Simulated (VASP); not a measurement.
## Lattice of CaF2 (Fluorite) across functionals and dispersion corrections

Aim: relax CaF2 (Fluorite) at several levels and hold each cell against experiment. The levels: LDA, PBE, r2SCAN, PBE + D3(BJ), r2SCAN + rVV10, SCAN, PBE + TS and revPBE + D3(BJ). LASPH is on for some levels and off for others; the table marks which. The start is a cell from a database of measured crystal structures.

Main program and level: VASP 6.6.1; LDA; plane waves and PAW (Ca_sv, F), in the first sound run; inputs show where later runs differ.

**1. The starting structure**

Before any relaxation, the start is as follows. The structure is cubic, space group Fm-3m (No. 225). The conventional cell has a = 5.462 Å, b = 5.462 Å, c = 5.462 Å, α = 90.00°, β = 90.00°, γ = 90.00°. Ca has 8 F at 2.37 Å nearest. Nearest to F lie 4 Ca at 2.37 Å. Farther neighbours and most contacts between anions are not listed.

As a file:

```cif
data_structure
_symmetry_space_group_name_H-M 'P 1'
_symmetry_Int_Tables_number 1
_cell_length_a 3.8622
_cell_length_b 3.8622
_cell_length_c 3.8622
_cell_angle_alpha 60.000
_cell_angle_beta 60.000
_cell_angle_gamma 60.000
_cell_volume 40.74
loop_
_atom_site_label
_atom_site_type_symbol
_atom_site_fract_x
_atom_site_fract_y
_atom_site_fract_z
_atom_site_occupancy
Ca1 Ca 0.00000 0.00000 0.00000 1
F2 F 0.25000 0.25000 0.25000 1
F3 F 0.75000 0.75000 0.75000 1
```

**2. Relaxation with LDA**

The start need not lie at this functional's minimum. ISIF = 3 frees volume, shape and positions, and EDIFFG sets the threshold on forces and stress at which the search stops. LDA, the lowest rung, knows the local density alone.

INCAR reads:

```
SYSTEM = CaF2
PREC = Accurate
ENCUT = 560
EDIFF = 1E-06
NELM = 100
ISMEAR = -1
SIGMA = 0.05
LREAL = .FALSE.
ALGO = Normal
GGA = CA
NBANDS = 18
LORBIT = 11
LWAVE = .FALSE.
LCHARG = .FALSE.
KPAR = 4
IBRION = 2
NSW = 60
ISIF = 3
EDIFFG = -0.01
```

POSCAR reads:

```
CaF2
1.0
    0.0000000000      2.7310000000      2.7310000000
    2.7310000000      0.0000000000      2.7310000000
    2.7310000000      2.7310000000      0.0000000000
Ca F
1 2
Direct
    0.0000000000      0.0000000000      0.0000000000
    0.2500000000      0.2500000000      0.2500000000
    0.7500000000      0.7500000000      0.7500000000
```

KPOINTS reads:

```
Automatic mesh
0
Gamma
8 8 8
0 0 0
```

The projector-augmented-wave data sets are Ca_sv and F (PBE family, release 64).

Started as:

```bash
> mpirun -np 4 vasp_std
```

Numbers of over 12 decimals in the logs are rounded to 6 here.

Log:

```text
[banner, memory and clock lines left out]
running    4 mpi-ranks, on    1 nodes
 distrk:  each k-point on    1 cores,    4 groups
 distr:  one band on    1 cores,    1 groups

 POSCAR found type information on POSCAR CaF
 POSCAR found :  2 types and       3 ions
|                                                                             |
|               ----> ADVICE to this user running VASP <----                  |
|                                                                             |
|     You enforced a specific xc type in the INCAR file but a different       |
|     [... a line on the potential file left out ...]
|     I HOPE YOU KNOW WHAT YOU ARE DOING!                                     |
|                                                                             |

 LDA part: xc-table for (Slater(with rela. corr.)+CA(PZ))
 , standard interpolation
 POSCAR, INCAR and KPOINTS ok, starting setup
 FFT: planning ... GRIDC
 FFT: planning ... GRID_SOFT
 FFT: planning ... GRID
 WAVECAR not read
 entering main loop
       N       E                     dE             d eps       ncg     rms          rms(c)
DAV:   1     0.226657520528E+03    0.22666E+03   -0.14074E+04  1044   0.143E+03
DAV:   2    -0.916485977850E+01   -0.23582E+03   -0.22782E+03  1288   0.371E+02
DAV:   3    -0.198043081596E+02   -0.10639E+02   -0.10614E+02  1166   0.861E+01
DAV:   4    -0.201853465840E+02   -0.38104E+00   -0.38067E+00  1684   0.123E+01
DAV:   5    -0.201883623871E+02   -0.30158E-02   -0.30156E-02  1206   0.125E+00    0.719E+00
DAV:   6    -0.191481362457E+02    0.10402E+01   -0.46732E+00  1096   0.152E+01    0.308E+00
DAV:   7    -0.191084346010E+02    0.39702E-01   -0.14139E-01  1244   0.359E+00    0.164E+00
DAV:   8    -0.190902089198E+02    0.18226E-01   -0.29441E-02  1420   0.192E+00    0.155E-01
DAV:   9    -0.190910065418E+02   -0.79762E-03   -0.46370E-03  1474   0.440E-01    0.120E-01
DAV:  10    -0.190911355778E+02   -0.12904E-03   -0.63308E-04  1180   0.255E-01    0.177E-02
DAV:  11    -0.190911387093E+02   -0.31315E-05   -0.31240E-05  1274   0.564E-02    0.465E-03
DAV:  12    -0.190911388888E+02   -0.17952E-06   -0.22035E-06  1120   0.117E-02
   1 F= -.19091139E+02 E0= -.19091139E+02  d E =-.190911E+02
 curvature:   0.00 expect dE= 0.000E+00 dE for cont linesearch  0.000E+00
 trial: gam= 0.00000 g(F)=  0.793E-48 g(S)=  0.115E+00 ort = 0.000E+00 (trialstep = 0.100E+01)
 search vector abs. value=  0.115E+00
 bond charge predicted
       N       E                     dE             d eps       ncg     rms          rms(c)
DAV:   1    -0.204698974482E+02   -0.13788E+01   -0.28627E+01  1206   0.506E+01    0.886E+00
DAV:   2    -0.192729252305E+02    0.11970E+01   -0.54040E+00  1076   0.181E+01    0.226E+00
DAV:   3    -0.191584271959E+02    0.11450E+00   -0.25572E-01  1510   0.584E+00    0.935E-01
DAV:   4    -0.191431594899E+02    0.15268E-01   -0.11507E-01  1634   0.255E+00    0.325E-01
DAV:   5    -0.191436095496E+02   -0.45006E-03   -0.16259E-03  1202   0.383E-01    0.296E-01
DAV:   6    -0.191465278883E+02   -0.29183E-02   -0.55029E-03  1700   0.458E-01    0.742E-02
DAV:   7    -0.191465380332E+02   -0.10145E-04   -0.87490E-05  1176   0.115E-01    0.359E-02
DAV:   8    -0.191465608382E+02   -0.22805E-04   -0.42952E-05  1438   0.801E-02    0.695E-03
DAV:   9    -0.191465610985E+02   -0.26025E-06   -0.27612E-06  1074   0.175E-02
   2 F= -.19146561E+02 E0= -.19146561E+02  d E =-.554222E-01
 trial-energy change:   -0.055422  1 .order   -0.052681   -0.115217    0.009855
 step:   0.9298(harm=  0.9212)  dis= 0.00000  next Energy=   -19.146906 (dE=-0.558E-01)
 bond charge predicted
       N       E                     dE             d eps       ncg     rms          rms(c)
DAV:   1    -0.191533242847E+02   -0.67634E-02   -0.14231E-01  1236   0.361E+00    0.613E-01
DAV:   2    -0.191475343713E+02    0.57899E-02   -0.25868E-02  1142   0.125E+00    0.159E-01
DAV:   3    -0.191469470019E+02    0.58737E-03   -0.11595E-03  1444   0.405E-01    0.660E-02
DAV:   4    -0.191468692848E+02    0.77717E-04   -0.65078E-04  1608   0.186E-01    0.242E-02
DAV:   5    -0.191468709473E+02   -0.16625E-05   -0.92476E-06  1156   0.288E-02    0.232E-02
DAV:   6    -0.191468871591E+02   -0.16212E-04   -0.26345E-05  1720   0.332E-02    0.828E-03
DAV:   7    -0.191468871873E+02   -0.28168E-07   -0.19125E-06  1210   0.164E-02
   3 F= -.19146887E+02 E0= -.19146887E+02  d E =-.557483E-01
 curvature:  -0.46 expect dE=-0.367E-05 dE for cont linesearch -0.367E-05
 trial: gam=-0.00830 g(F)=  0.458E-49 g(S)=  0.807E-05 ort = 0.964E-03 (trialstep = 0.986E+00)
 search vector abs. value=  0.665E-09
 reached required accuracy - stopping structural energy minimisation
```

The job ended after 8 s (4 MPI ranks of AMD EPYC 9R45, shared host; peak memory 0.58 GiB; 30 s of CPU time).

Lines that name or quote the potential files are left out of all logs, and their timing lines are given in words.

Parts of OUTCAR (step 2):

```text
ion  position               nearest neighbor table
   1  0.000  0.000  0.000-   3 2.37   3 2.37   3 2.37   2 2.37   3 2.37   2 2.37   2 2.37   2 2.37

  LATTYP: Found a face centered cubic cell.
 ALAT       =     5.4620000000

 Subroutine GETGRP returns: Found 48 space group operations
 (whereof 48 operations were pure point group operations)

The static configuration has the point symmetry O_h .

 Found     29 irreducible k-points:

   k-points           NKPTS =     29   k-points in BZ     NKDIM =     29   number of bands    NBANDS=     18

   dimension x,y,z NGX =    30 NGY =   30 NGZ =   30
   dimension x,y,z NGXF=    60 NGYF=   60 NGZF=   60

   ENCUT  =  560.0 eV  41.16 Ry    6.42 a.u.   7.45  7.45  7.45*2*pi/ulx,y,z

   NELECT =      24.0000    total number of electrons

 k-points in reciprocal lattice and weights: Automatic mesh
   0.00000000  0.00000000  0.00000000       0.002
   0.12500000  0.00000000  0.00000000       0.016
   0.25000000  0.00000000  0.00000000       0.016
   0.37500000  0.00000000  0.00000000       0.016
   0.50000000  0.00000000  0.00000000       0.008
   0.12500000  0.12500000  0.00000000       0.012
   0.25000000  0.12500000  0.00000000       0.047
   0.37500000  0.12500000  0.00000000       0.047
   0.50000000  0.12500000  0.00000000       0.047
[...]
-0.37500000  0.50000000  0.12500000       0.023
  -0.25000000  0.50000000  0.25000000       0.012

 average (electrostatic) potential at core
       1 -44.8325       2 -76.4383       3 -76.4383

 E-fermi :   0.1214

 k-point     1 :       0.0000    0.0000    0.0000
  band No.  band energies     occupation
    ...
      8      -3.4127      2.00000
      9      -3.4127      2.00000
     10      -1.2790      2.00000
     11      -1.2790      2.00000
     12      -1.2790      2.00000
     13       6.3244      0.00000
     14       8.2718      0.00000
     15       8.2718      0.00000
     16      10.7360      0.00000
     17      10.7360      0.00000
    ...

 k-point     2 :       0.1250    0.0000    0.0000
  band No.  band energies     occupation
    ...
      8      -3.3313      2.00000
      9      -3.2558      2.00000
     10      -1.4839      2.00000
     11      -1.3603      2.00000
     12      -1.3603      2.00000
     13       6.7418      0.00000
     14       8.3134      0.00000
     15       8.3134      0.00000
     16      10.5647      0.00000
     17      10.6861      0.00000
    ...

 k-point     3 :       0.2500    0.0000    0.0000
  band No.  band energies     occupation
    ...
      8      -3.1202      2.00000
      9      -2.8855      2.00000
     10      -1.9093      2.00000
     11      -1.5629      2.00000
     12      -1.5629      2.00000
     13       7.6629      0.00000
     14       8.4101      0.00000
     15       8.4101      0.00000
     16      10.2839      0.00000
     17      10.5666      0.00000
    ...

  Total       -0.0129338     -0.0129338     -0.0129338      0.0000000      0.0000000     -0.0000000
  in kB       -0.5456320     -0.5456320     -0.5456320      0.0000000      0.0000000     -0.0000000
  external PRESSURE =      -0.5456320 kB  Pullay stress =       0.0000000 kB

  energy-cutoff  :      560.00
  volume of cell :       37.98
      direct lattice vectors                 reciprocal lattice vectors
     0.000000000  2.667895765  2.667895765    -0.187413619  0.187413619  0.187413619
     2.667895765  0.000000000  2.667895765     0.187413619 -0.187413619  0.187413619
     2.667895765  2.667895765  0.000000000     0.187413619  0.187413619 -0.187413619

 POSITION                                       TOTAL-FORCE (eV/Angst)
 -----------------------------------------------------------------------------------
      0.00000      0.00000      0.00000        -0.000000     -0.000000     -0.000000
      1.33395      1.33395      1.33395        -0.000000     -0.000000     -0.000000
      4.00184      4.00184      4.00184         0.000000      0.000000      0.000000
 -----------------------------------------------------------------------------------
    total drift:                                0.000000     -0.000000      0.000000

  FREE ENERGIE OF THE ION-ELECTRON SYSTEM (eV)
  ---------------------------------------------------
  free  energy   TOTEN  =       -19.1468871873 eV

  energy  without entropy=      -19.1468871873  energy(sigma->0) =      -19.14688719

 reached required accuracy - stopping structural energy minimisation

 total charge
# of ion       s       p       d       tot
------------------------------------------
    1        2.026   5.873   0.259   8.157
    2        1.721   4.375   0.000   6.095
    3        1.721   4.375   0.000   6.095
--------------------------------------------------
tot          5.467  14.622   0.259  20.348

[... 3 further parts left out ...]
```

CONTCAR:

```
CaF2
   1.00000000000000
     0.0000000000000000    2.6678957645915697    2.6678957645915697
     2.6678957645915697    0.0000000000000000    2.6678957645915697
     2.6678957645915697    2.6678957645915697    0.0000000000000000
  Ca              F
     1     2
Direct
     0.0000000000000000    0.0000000000000000    0.0000000000000000
     0.2500000000000000    0.2500000000000000    0.2500000000000000
     0.7500000000000000    0.7500000000000000    0.7500000000000000
```

The gap is read on the k-mesh alone, so it is an upper bound where the band edges lie off the mesh. The PAW data sets were made with PBE, though LDA sets exist; this is a small mismatch. The run keeps the 48 symmetry operations of its start, so it cannot find a distortion of lower symmetry.

Step by step:

| step | energy less that of the first step (eV) | largest force (eV/Å) | pressure (GPa) | volume (Å³) |
| --- | --- | --- | --- | --- |
| 1 | 0.0000 | 0.0000 | -6.08 | 40.74 |
| 2 | -0.0554 | 0.0000 | 0.56 | 37.78 |
| 3 | -0.0557 | 0.0000 | -0.05 | 37.98 |

| conventional cell, symmetrised | before | after | change |
| --- | --- | --- | --- |
| a (Å) | 5.462 | 5.336 | -2.3 % |
| b (Å) | 5.462 | 5.336 | -2.3 % |
| c (Å) | 5.462 | 5.336 | -2.3 % |
| volume (Å³/atom) | 13.58 | 12.66 | -6.8 % |

Final coordinates:

```
Ca F
1.0
     0.00000    2.66790    2.66790
     2.66790    0.00000    2.66790
     2.66790    2.66790    0.00000
Ca F
1 2
Direct
  0.00000 0.00000 0.00000
  0.25000 0.25000 0.25000
  0.75000 0.75000 0.75000
```

Numbers from this step:

```yaml
electrons: 24
bands: 18
irreducible_k_points: 29
symmetry_operations: 48
free_energy_toten: -19.15 eV
fermi_energy: 0.1214 eV
pressure: -0.05456 GPa
metallic: no
valence_top_at_k: 0.5, 0.5, 0
conduction_bottom_at_k: 0, 0, 0
least_direct_gap_at_k: 0, 0, 0
scf_cycles_over_all_ionic_steps: 28
gap_on_the_k_mesh: 7.332 eV
least_direct_gap_on_the_k_mesh: 7.603 eV
```

It ends with forces that vanish by symmetry and a pressure of -0.05 GPa. The volume lies -6.8 % from that of the database's start, which holds the thermal and zero-point expansion of its experiment. LDA is known to overbind. The conventional cell has a = 5.336 Å.

[end of part 1 of 3]

[Lines on the potential files, build, host, timing and source positions are cut from VASP's logs without a mark.]

[Logs are printed without paths, hosts, clocks, repeated set-up lines and the standing remarks that a program may print on its own settings, such as how far it seeks lower states.]

[Hosts, paths, dates, database ids (printed as entryN), source tags and the programs' standing remarks are cut or masked in the printed files.]

[A measured line is paired with the nearest computed mode of its activity, which favours agreement.]

[In band tables of VASP the shares of atoms and orbitals are scaled to a sum of 1 inside the atoms' spheres.]
